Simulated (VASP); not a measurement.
# TiO2 (Rutile) (P4_2/mnm) in VASP: notebook

Runs on TiO2 (Rutile). Level: LDA. Tasks: single point.

All numbers are computed with VASP 6.6.1; they aren't measurements. Logs are shortened: lines on timing, memory, paths and dates and some standing lists are left out, and cuts for length are marked.

**1. The cell of the first run**

Symmetry: P4_2/mnm, No. 136, tetragonal system. Conventional cell: a = 4.500 Å, b = 4.500 Å, c = 2.898 Å, α = 90.00°, β = 90.00°, γ = 90.00°. Around Ti (site symmetry mmm) lie 6 O at 1.92 to 1.93 Å. O (site symmetry m2m) is surrounded by 3 Ti at 1.92 to 1.93 Å.

**2. Single point, LDA (hydrostatic strain -2%)**

Contents of INCAR:

```
SYSTEM = TiO2
ALGO     = Normal         ! electronic algorithm
EDIFF    = 1E-7           ! SCF threshold, eV
ENCUT    = 520            ! plane-wave cutoff, eV
GGA      = CA             ! functional
ISIF     = 2              ! what is computed and relaxed
ISMEAR   = 0              ! smearing method
LASPH    = .True.         ! aspherical terms in the spheres
LCHARG   = .True.         ! write CHGCAR
LELF     = .True.         ! ELF
LREAL    = .False.        ! projectors in reciprocal space
LUSENCCL = .False.      
LVHAR    = .True.       
LWAVE    = .False.        ! write WAVECAR
NBANDS   = 33             ! bands
NELM     = 80             ! most SCF steps
PREC     = Accurate       ! precision mode
SIGMA    = 0.01           ! smearing width, eV
```

Contents of KPOINTS:

```
k-points
0
Gamma
  4 4 6
  0 0 0
```

Contents of POSCAR:

```
TiO2
1.0
    4.5003560000      0.0000000000      0.0000000000
    0.0000000000      4.5003560000      0.0000000000
    0.0000000000      0.0000000000      2.8982520000
Ti O
2 4
Direct
    0.0000000000      0.0000000000      0.0000000000
    0.5000000000      0.5000000000      0.5000000000
    0.3031355189      0.3031355189      0.0000000000
    0.1968644811      0.8031355189      0.5000000000
    0.6968644811      0.6968644811      0.0000000000
    0.8031355189      0.1968644811      0.5000000000
```

Potentials or basis: VASP PAW LDA potentials, release 64 (Ti_sv, O).

Launch:

```
$ cat potpaw_LDA.64/Ti_sv/POTCAR potpaw_LDA.64/O/POTCAR > POTCAR
$ mpirun -np 1 vasp_std > vasp.out
```

OUTCAR:

```text
SYSTEM = TiO2
   EDIFF = 1E-7
   ENCUT = 520
   GGA = CA
   ISIF = 2
   ISMEAR = 0
   LASPH = .True.
   LREAL = .False.
   NELM = 80
   PREC = Accurate

 ion  position               nearest neighbor table
   1  0.000  0.000  0.000-   4 1.92   6 1.92   4 1.92   6 1.92   5 1.93   3 1.93
   2  0.500  0.500  0.500-   3 1.92   5 1.92   3 1.92   5 1.92   4 1.93   6 1.93
   3  0.303  0.303  0.000-   2 1.92   2 1.92   1 1.93
   4  0.197  0.803  0.500-   1 1.92   1 1.92   2 1.93
   5  0.697  0.697  0.000-   2 1.92   2 1.92   1 1.93
   6  0.803  0.197  0.500-   1 1.92   1 1.92   2 1.93

  LATTYP: Found a simple tetragonal cell.
 ALAT       =     4.5003560000
 C/A-ratio  =     0.6440050520

  Lattice vectors:

 A1 = (   4.5003560000,   0.0000000000,   0.0000000000)
 A2 = (   0.0000000000,   4.5003560000,   0.0000000000)
 A3 = (   0.0000000000,   0.0000000000,   2.8982520000)

Analysis of symmetry for initial positions (statically):
=====================================================================
 Subroutine PRICEL returns:
 Original cell was already a primitive cell.

 Routine SETGRP: Setting up the symmetry group for a
 simple tetragonal supercell.

 Subroutine GETGRP returns: Found 16 space group operations
 (whereof  8 operations were pure point group operations)
 out of a pool of 16 trial point group operations.

The static configuration has the point symmetry D_2h.
 The point group associated with its full space group is D_4h.

Analysis of symmetry for dynamics (positions and initial velocities):
=====================================================================
 Subroutine PRICEL returns:
 Original cell was already a primitive cell.

 Routine SETGRP: Setting up the symmetry group for a
 simple tetragonal supercell.

 Subroutine GETGRP returns: Found 16 space group operations
 (whereof  8 operations were pure point group operations)
 out of a pool of 16 trial point group operations.

The dynamic configuration has the point symmetry D_2h.
 The point group associated with its full space group is D_4h.

 Subroutine INISYM returns: Found 16 space group operations
 (whereof  8 operations are pure point group operations),
 and found     1 'primitive' translations

----------------------------------------------------------------------------------------

                                     Primitive cell

  volume of cell :      58.6989

  direct lattice vectors                    reciprocal lattice vectors
     4.500356000  0.000000000  0.000000000     0.222204643  0.000000000  0.000000000
     0.000000000  4.500356000  0.000000000     0.000000000  0.222204643  0.000000000
     0.000000000  0.000000000  2.898252000     0.000000000  0.000000000  0.345035559

  length of vectors
     4.500356000  4.500356000  2.898252000     0.222204643  0.222204643  0.345035559

  position of ions in fractional coordinates (direct lattice)
     0.000000000  0.000000000  0.000000000
     0.500000000  0.500000000  0.500000000
     0.303135519  0.303135519  0.000000000
     0.196864481  0.803135519  0.500000000
     0.696864481  0.696864481  0.000000000
     0.803135519  0.196864481  0.500000000

  ion indices of the primitive-cell ions
   primitive index   ion index
                 1           1
                 2           2
                 3           3
                 4           4
                 5           5
                 6           6

----------------------------------------------------------------------------------------

 KPOINTS: k-points

Automatic generation of k-mesh.
 Grid dimensions read from file:
 generate k-points for:    4    4    6

 Generating k-lattice:

  Cartesian coordinates                     Fractional coordinates (reciprocal lattice)
     0.055551161  0.000000000  0.000000000     0.250000000  0.000000000  0.000000000
     0.000000000  0.055551161  0.000000000     0.000000000  0.250000000  0.000000000
     0.000000000  0.000000000  0.057505927     0.000000000  0.000000000  0.166666667

  Length of vectors
     0.055551161  0.055551161  0.057505927

  Shift w.r.t. Gamma in fractional coordinates (k-lattice)
     0.000000000  0.000000000  0.000000000

 Subroutine IBZKPT returns following result:
 ===========================================

 Found     24 irreducible k-points:

 Following reciprocal coordinates:
            Coordinates               Weight
  0.000000  0.000000  0.000000      1.000000
  0.250000  0.000000  0.000000      4.000000
  0.500000  0.000000  0.000000      2.000000
  0.250000  0.250000  0.000000      4.000000
  0.500000  0.250000  0.000000      4.000000
  0.500000  0.500000  0.000000      1.000000
[... 16 lines left out ...]
  0.500000  0.250000  0.500000      4.000000
  0.500000  0.500000  0.500000      1.000000
   k-points           NKPTS =     24   k-points in BZ     NKDIM =     24   number of bands    NBANDS=     33
   number of dos      NEDOS =    301   number of ions     NIONS =      6
[... 54 lines left out ...]

 number of electron      47.9999991 magnetization

 Free energy of the ion-electron system (eV)
  ---------------------------------------------------
  ext. energy  EPLUGINS =         0.00000000
  ---------------------------------------------------
  free energy    TOTEN  =       -58.72509966 eV

  energy without entropy =      -58.72509966  energy(sigma->0) =      -58.72509966

 E-fermi :   5.4627     XC(G=0): -12.3226

 val. band max:        5.2512347420   @ k =   0.0000   0.0000   0.0000
 cond. band min:       7.1026466831   @ k =   0.0000   0.0000   0.0000
 fundamental gap:      1.8514119411
 Fermi energy:         5.4626951687

 k-point     1 :       0.0000    0.0000    0.0000
  band No.  band energies     occupation
      1     -50.7720      2.00000
      2     -50.7460      2.00000
      3     -27.5517      2.00000
      4     -27.5517      2.00000
      5     -27.3322      2.00000
      6     -27.3322      2.00000
[... 25 lines left out ...]
     32      12.3271      0.00000
     33      12.3271      0.00000

 k-point     2 :       0.2500    0.0000    0.0000
  band No.  band energies     occupation
      1     -50.7681      2.00000
      2     -50.7498      2.00000
      3     -27.5242      2.00000
      4     -27.5214      2.00000
      5     -27.3662      2.00000
      6     -27.3632      2.00000
[... 25 lines left out ...]
     32      12.1013      0.00000
     33      12.1431      0.00000

 k-point     3 :       0.5000    0.0000    0.0000
  band No.  band energies     occupation
      1     -50.7589      2.00000
      2     -50.7589      2.00000
      3     -27.4675      2.00000
      4     -27.4675      2.00000
      5     -27.4236      2.00000
      6     -27.4236      2.00000
[... 25 lines left out ...]
     32      11.9062      0.00000
     33      11.9078      0.00000

 k-point     4 :       0.2500    0.2500    0.0000
  band No.  band energies     occupation
      1     -50.7654      2.00000
      2     -50.7524      2.00000
      3     -27.5614      2.00000
      4     -27.4687      2.00000
      5     -27.4224      2.00000
      6     -27.3264      2.00000
[... 25 lines left out ...]
     32      11.8939      0.00000
     33      12.3213      0.00000

 k-point     5 :       0.5000    0.2500    0.0000
  band No.  band energies     occupation
      1     -50.7589      2.00000
      2     -50.7589      2.00000
      3     -27.5357      2.00000
      4     -27.5357      2.00000
      5     -27.3558      2.00000
      6     -27.3558      2.00000
[... 604 lines left out ...]
 k-point    22 :       0.2500    0.2500    0.5000
  band No.  band energies     occupation
      1     -50.7023      2.00000
      2     -50.7023      2.00000
      3     -27.8569      2.00000
      4     -27.8442      2.00000
      5     -27.3761      2.00000
      6     -27.3593      2.00000
[... 25 lines left out ...]
     32      11.6752      0.00000
     33      11.8147      0.00000

 k-point    23 :       0.5000    0.2500    0.5000
  band No.  band energies     occupation
      1     -50.7023      2.00000
      2     -50.7023      2.00000
      3     -27.8503      2.00000
      4     -27.8503      2.00000
      5     -27.3686      2.00000
      6     -27.3686      2.00000
[... 25 lines left out ...]
     32      11.0050      0.00000
     33      12.6003      0.00000

 k-point    24 :       0.5000    0.5000    0.5000
  band No.  band energies     occupation
      1     -50.7022      2.00000
      2     -50.7022      2.00000
      3     -27.8416      2.00000
      4     -27.8416      2.00000
      5     -27.3780      2.00000
      6     -27.3780      2.00000
[... 25 lines left out ...]
     32      11.7252      0.00000
     33      11.8023      0.00000

------------------------ aborting loop because EDIFF is reached ----------------------------------------

  FORCE on cell =-STRESS in cart. coord.  units (eV):
  Direction    XX          YY          ZZ          XY          YZ          ZX
  --------------------------------------------------------------------------------------
  -------------------------------------------------------------------------------------
  Total        3.0483801      3.0483801      3.3951472     -0.0000000      0.0000000      0.0000000
  in kB       83.2050749     83.2050749     92.6700298     -0.0000000      0.0000000      0.0000000
  external PRESSURE =      86.3600599 kB  Pullay stress =       0.0000000 kB

 VOLUME and BASIS-vectors are now :
 -----------------------------------------------------------------------------
  energy-cutoff  :      520.00
  volume of cell :       58.70
      direct lattice vectors                 reciprocal lattice vectors
     4.500356000  0.000000000  0.000000000     0.222204643  0.000000000  0.000000000
     0.000000000  4.500356000  0.000000000     0.000000000  0.222204643  0.000000000
     0.000000000  0.000000000  2.898252000     0.000000000  0.000000000  0.345035559

 POSITION                                       TOTAL-FORCE (eV/Angst)
 -----------------------------------------------------------------------------------
      0.00000      0.00000      0.00000         0.000000      0.000000      0.000000
      2.25018      2.25018      1.44913         0.000000      0.000000      0.000000
      1.36422      1.36422      0.00000        -0.026474     -0.026474      0.000000
      0.88596      3.61440      1.44913         0.026474     -0.026474      0.000000
      3.13614      3.13614      0.00000         0.026474      0.026474     -0.000000
      3.61440      0.88596      1.44913        -0.026474      0.026474     -0.000000
 -----------------------------------------------------------------------------------
    total drift:                                0.000000      0.000000      0.000000

  FREE ENERGIE OF THE ION-ELECTRON SYSTEM (eV)
  ---------------------------------------------------
  free  energy   TOTEN  =       -58.7250996587 eV

  energy  without entropy=      -58.7250996587  energy(sigma->0) =      -58.72509966
```

Wall time 1.7 min (1 × NVIDIA H100 80GB with 1 thread of AMD EPYC 7R13 (Zen 3), shared host); peak memory 1.3 GiB.

What came out:

- Free energy: -58.7251 eV
- Pressure: 8.6 GPa
- Largest force: 0.037 eV/Å
- Band gap on the k mesh: 1.85 eV, direct

Forces in eV/Å, atoms in the order of the input:
```
Ti   0.000  0.000  0.000
Ti   0.000  0.000  0.000
O   -0.026 -0.026  0.000
O    0.026 -0.026  0.000
O    0.026  0.026  0.000
O   -0.026  0.026  0.000
```

**3. Single point, LDA (hydrostatic strain -1%)**

Contents of INCAR:

```
SYSTEM = TiO2
  PREC = Accurate
  ENCUT = 520
  EDIFF = 1E-6
  ISMEAR = 0
  SIGMA = 0.01
  LREAL = .FALSE.
  LASPH = .TRUE.
  NELM = 60
  ALGO = Normal
  ISIF = 2
  LWAVE = .FALSE.
  LCHARG = .FALSE.
  GGA = CA
  NBANDS = 33
  LUSENCCL = .FALSE.
```

Contents of KPOINTS:

```
Automatic mesh
0
G
  4 4 6
  0 0 0
```

Contents of POSCAR:

```
TiO2
1.0
    4.5462780000      0.0000000000      0.0000000000
    0.0000000000      4.5462780000      0.0000000000
    0.0000000000      0.0000000000      2.9278260000
Ti O
2 4
Direct
    0.0000000000      0.0000000000      0.0000000000
    0.5000000000      0.5000000000      0.5000000000
    0.3041098521      0.3041098521      0.0000000000
    0.1958901479      0.8041098521      0.5000000000
    0.6958901479      0.6958901479      0.0000000000
    0.8041098521      0.1958901479      0.5000000000
```

Potentials or basis: VASP PAW LDA potentials, release 64 (Ti_sv, O).

Launch:

```
$ cat potpaw_LDA.64/Ti_sv/POTCAR potpaw_LDA.64/O/POTCAR > POTCAR
$ mpirun -np 1 vasp_std > vasp.out
```

It took 96 s on 1 × NVIDIA H100 80GB with 1 thread of AMD EPYC 7R13 (Zen 3), shared host; peak memory 1.3 GiB.

It converged, with:

```yaml
Free_energy: -58.7770 eV
Pressure: 0.4 GPa
Largest_force: 0.037 eV/Å
Band_gap_on_the_k_mesh: 1.82 eV, direct
```

Forces on the atoms (eV/Å):
```
Ti   0.000  0.000  0.000
Ti   0.000  0.000  0.000
O   -0.026 -0.026  0.000
O    0.026 -0.026  0.000
O    0.026  0.026  0.000
O   -0.026  0.026  0.000
```

Stress tensor (GPa, compression positive):
```
 0.65  0.00  0.00
 0.00  0.65  0.00
 0.00  0.00 -0.18
```

Levels at points of the mesh, in eV from the valence-band top:
```
           k point  band 20  band 21  band 22  band 23  band 24  band 25  band 26  band 27  band 28  band 29
(0.00, 0.00, 0.00)    -2.04    -0.71    -0.47    -0.47     0.00     1.82     2.11     2.39     2.50     2.50
(0.50, 0.00, 0.00)    -3.17    -1.71    -1.71    -0.79    -0.79     2.54     2.54     3.08     3.08     3.65
(0.50, 0.50, 0.00)    -2.35    -1.34    -1.34    -1.10    -1.10     1.87     1.87     2.53     2.53     3.95
(0.00, 0.00, 0.50)    -2.83    -2.58    -2.58    -1.47    -1.47     3.03     3.03     3.23     3.23     3.75
(0.50, 0.00, 0.50)    -2.46    -2.15    -2.15    -1.11    -1.11     1.85     1.85     3.26     3.26     4.03
(0.50, 0.50, 0.50)    -2.80    -1.39    -1.39    -0.68    -0.68     2.61     2.61     3.24     3.24     3.28
```

A k mesh can miss the band edges.

**4. Single point, LDA (hydrostatic strain +1%)**

Contents of INCAR:

```
ALGO     = Normal         # electronic algorithm
EDIFF    = 1E-7           # SCF threshold, eV
ENCUT    = 520            # plane-wave cutoff, eV
ISIF     = 2              # what is computed and relaxed
ISMEAR   = 0              # smearing method
LASPH    = True           # aspherical terms in the spheres
LCHARG   = False          # write CHGCAR
LREAL    = False          # projectors in reciprocal space
LUSENCCL = False        
LWAVE    = False          # write WAVECAR
NBANDS   = 33             # bands
NELM     = 100            # most SCF steps
PREC     = Accurate       # precision mode
SIGMA    = 0.01           # smearing width, eV
```

Contents of KPOINTS:

```
k-points
0
Gamma
  4 4 6
```

Contents of POSCAR:

```
TiO2
1.0
    4.6381220000      0.0000000000      0.0000000000
    0.0000000000      4.6381220000      0.0000000000
    0.0000000000      0.0000000000      2.9869740000
Ti O
2 4
Direct
    0.0000000000      0.0000000000      0.0000000000
    0.5000000000      0.5000000000      0.5000000000
    0.3065056580      0.3065056580      0.0000000000
    0.1934943420      0.8065056580      0.5000000000
    0.6934943420      0.6934943420      0.0000000000
    0.8065056580      0.1934943420      0.5000000000
```

Launch:

```
$ cat potpaw_LDA.64/Ti_sv/POTCAR potpaw_LDA.64/O/POTCAR > POTCAR
$ mpirun -np 1 vasp_std > vasp.out
```

Wall time 1.7 min (1 × NVIDIA H100 80GB with 1 thread of AMD EPYC 7R13 (Zen 3), shared host); peak memory 1.3 GiB.

Results (log left out):

```
Free energy            : -58.6271 eV
Pressure               : -12.8 GPa
Largest force          : 0.041 eV/Å
Band gap on the k mesh : 1.77 eV, direct
```

Forces on the atoms (eV/Å):
```
Ti   0.000  0.000  0.000
Ti   0.000  0.000  0.000
O   -0.029 -0.029  0.000
O    0.029 -0.029  0.000
O    0.029  0.029  0.000
O   -0.029  0.029  0.000
```

Stress tensor (GPa, compression positive):
```
-11.26   0.00   0.00
  0.00 -11.26   0.00
  0.00   0.00 -15.77
```

Levels at points of the mesh, in eV from the valence-band top:
| k point | band 20 | band 21 | band 22 | band 23 | band 24 | band 25 | band 26 | band 27 | band 28 | band 29 |
| --- | --- | --- | --- | --- | --- | --- | --- | --- | --- | --- |
| (0.00, 0.00, 0.00) | -1.94 | -0.68 | -0.41 | -0.41 | 0.00 | 1.77 | 2.08 | 2.31 | 2.37 | 2.37 |
| (0.50, 0.00, 0.00) | -2.94 | -1.59 | -1.59 | -0.72 | -0.72 | 2.43 | 2.43 | 2.85 | 2.85 | 3.43 |
| (0.50, 0.50, 0.00) | -2.12 | -1.28 | -1.28 | -1.00 | -1.00 | 1.82 | 1.82 | 2.38 | 2.38 | 3.68 |
| (0.00, 0.00, 0.50) | -2.67 | -2.29 | -2.29 | -1.41 | -1.41 | 2.81 | 2.81 | 2.98 | 2.98 | 3.55 |
| (0.50, 0.00, 0.50) | -2.36 | -2.02 | -2.02 | -0.99 | -0.99 | 1.78 | 1.78 | 3.01 | 3.01 | 3.77 |
| (0.50, 0.50, 0.50) | -2.64 | -1.21 | -1.21 | -0.67 | -0.67 | 2.44 | 2.44 | 3.03 | 3.03 | 3.11 |

A k mesh can miss the band edges.

**5. Overview**

| cell | gap on the mesh (eV) | pressure (GPa) | largest force (eV/Å) |
| --- | --- | --- | --- |
| hydrostatic strain -2% | 1.85 | 8.6 | 0.04 |
| hydrostatic strain -1% | 1.82 | 0.4 | 0.04 |
| hydrostatic strain +1% | 1.77 | -12.8 | 0.04 |

Alike in all rows: task single point; level LDA; potentials or basis VASP PAW LDA potentials, release 64 (Ti_sv, O); no spin polarisation; k mesh 4 × 4 × 6; cutoff (eV) 520; smearing gaussian 0.01 eV.

Total energies depend on the potentials used, so only differences within one code and one set of settings carry meaning.
